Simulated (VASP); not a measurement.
# FeGe: convergence, Mössbauer parameters

FeGe, P2_13 (no. 198), 8 atoms in the cell. PBE, DFT+U, Moessbauer parameters; PAW potentials Ge_d, Fe (PBE set). VASP 6.6.1.

Wanted: quadrupole splitting within 0.02 mm/s; hyperfine field within 0.5 T.

Hubbard U: Fe shell d, U 4.

POSCAR:
```
FeGe
1.0
    4.6890000000      0.0000000000      0.0000000000
    0.0000000000      4.6890000000      0.0000000000
    0.0000000000      0.0000000000      4.6890000000
Ge Fe
4 4
Direct
    0.1580000000      0.3420000000      0.6580000000
    0.3420000000      0.6580000000      0.1580000000
    0.6580000000      0.1580000000      0.3420000000
    0.8420000000      0.8420000000      0.8420000000
    0.8650000000      0.6350000000      0.3650000000
    0.6350000000      0.3650000000      0.8650000000
    0.3650000000      0.8650000000      0.6350000000
    0.1350000000      0.1350000000      0.1350000000
```

The series start from ENCUT (eV): 500; k mesh: 7 × 7 × 7; EDIFF (eV): 1e-7; LREAL: no; ALGO: Normal. Each series keeps the choices made before it, and each single choice may use up half of a tolerance.

## ENCUT (eV)

| ENCUT (eV) | Quadrupole splitting, largest deviation (mm/s) | Hyperfine field, largest deviation (T) | SCF iterations | Time (s) |
|---|---|---|---|---|
| 350 | 0.000 | 0.02 | 23 | 103 |
| 400 | 0.000 | 0.01 | 23 | 91 |
| 500 | 0.000 | 0.01 | 23 | 135 |
| 550 | 0.000 | 0.01 | 23 | 115 |
| 650 | 0.000 | 0.00 | 23 | 148 |
| 800 (reference) | 0.000 | 0.00 | 23 | 222 |

## k mesh

| k mesh | Quadrupole splitting, largest deviation (mm/s) | Hyperfine field, largest deviation (T) | SCF iterations |
|---|---|---|---|
| 3 × 3 × 3 | 0.197 | 5.53 | 21 |
| 4 × 4 × 4 | 0.000 | 2.16 | 22 |
| 5 × 5 × 5 | 0.021 | 6.54 | 21 |
| 6 × 6 × 6 | 0.077 | 4.13 | 21 |
| 7 × 7 × 7 | 0.019 | 0.60 | 23 |
| 8 × 8 × 8 | 0.041 | 3.45 | 23 |
| 10 × 10 × 10 (reference) | 0.000 | 0.00 | 23 |

## EDIFF (eV)

| EDIFF (eV) | Quadrupole splitting, largest deviation (mm/s) | Hyperfine field, largest deviation (T) | SCF iterations |
|---|---|---|---|
| 0.0001 | 0.001 | 0.10 | 15 |
| 1e-5 | 0.000 | 0.02 | 18 |
| 1e-6 | 0.000 | 0.00 | 21 |
| 1e-7 | 0.000 | 0.00 | 23 |
| 1e-8 (reference) | 0.000 | 0.00 | 23 |

## LREAL

| LREAL | Quadrupole splitting, largest deviation (mm/s) | Hyperfine field, largest deviation (T) | SCF iterations | Time (s) |
|---|---|---|---|---|
| no | 0.000 | 0.00 | 15 | 110 |
| Auto | 0.000 | 0.00 | 15 | 208 |

## ALGO

| ALGO | Quadrupole splitting, largest deviation (mm/s) | Hyperfine field, largest deviation (T) | SCF iterations | Time (s) |
|---|---|---|---|---|
| Normal | 0.000 | 0.00 | 15 | 110 |
| Fast | 0.002 | 0.09 | 15 | 136 |
| All | 0.004 | 0.28 | 26 | 256 |

## Question

The rows run from the loosest to the tightest (no order: LREAL, ALGO). For each series: choose the loosest value from which every tighter one stays within half of the tolerance; where there is no order, keep the first row unless others stay within half of the tolerance and take at least 30 % less time, and then take the fastest.

## Answer

- ENCUT (eV): 350
- k mesh: 10 × 10 × 10, the tightest run, since the next looser one is off by more than half of the tolerance (convergence isn't shown beyond it)
- EDIFF (eV): 0.0001
- LREAL: no
- ALGO: Normal

- ALGO: all of these runs have EDIFF = 0.0001, as chosen above, so part of the differences may be unfinished self-consistency.

## All choices together

| Input | Quadrupole splitting, largest deviation (mm/s) | Hyperfine field, largest deviation (T) |
|---|---|---|
| defaults, on a 6 × 6 × 6 mesh (naive) | 0.058 | 3.09 |
| chosen settings | 0.001 | 0.21 |
| reference settings throughout | 0.000 | 0.00 |

The chosen settings stay within the tolerance of the reference run, but the reference itself isn't shown to be converged in: k mesh.

Values of the reference run: Quadrupole splitting: -0.4909, -0.4909, -0.4909, -0.4909 mm/s; Hyperfine field: 14.99, 14.99, 14.99, 14.99, -21.66, -21.66, -21.66, -21.66 T.

## The input

INCAR:
```
GGA      = PE             # functional
PREC     = Accurate       # precision mode
ENCUT    = 350            # plane-wave cutoff, eV
EDIFF    = 1E-4           # SCF threshold, eV
LREAL    = F              # projectors in reciprocal space
LASPH    = T              # aspherical terms in the spheres
ALGO     = Normal         # electronic algorithm
NELM     = 120            # most SCF steps
LWAVE    = F              # write WAVECAR
LCHARG   = F              # write CHGCAR
ISMEAR   = 0              # smearing method
SIGMA    = 0.02           # smearing width, eV
ISPIN    = 2              # spin polarisation
MAGMOM   = 0 0 0 0 3 3 3 3 # initial moments
LORBIT   = 11             # projections on sites
LMAXMIX  = 4              # l up to which the mixer works
LEFG     = T            
QUAD_EFG = -196 160     
LHYPERFINE= T            
NGYROMAG = -1.4897 1.3789
LDAU     = T              # DFT+U
LDAUTYPE = 2            
LDAUL    = -1 2           # shell
LDAUU    = 0 4            # U, eV
LDAUJ    = 0 0          
KPAR     = 4             
```

KPOINTS:
```
Automatic mesh
0
Gamma
  10 10 10
  0 0 0
```

Commands:
```
cat potpaw_PBE.64/Ge_d/POTCAR potpaw_PBE.64/Fe/POTCAR > POTCAR
mpirun -np 4 vasp_std > vasp.out
```

Limits: These potentials hold the 3s shell of Fe in the core; contact fields change markedly between the two kinds; the largest deviation of the field may sit on another element than the Mössbauer nucleus; at EDIFF = 0.0001 ALGO = All ends 0.6 times the tolerance away, so this threshold isn't safe for every algorithm.

The chosen input took VASP 6.6.1 110 s on 4 cores (Intel Xeon 6975P-C (Granite Rapids)), a shared host.

## An input that fails: one k point for a small cell

It runs to its end, but against the unchanged starting input it is off by 1.090 mm/s in the quadrupole splitting, 68.27 T in the hyperfine field.

k mesh: 7 × 7 × 7 becomes 1 × 1 × 1.

Changes against the starting input:
```
- KPAR = 4
```
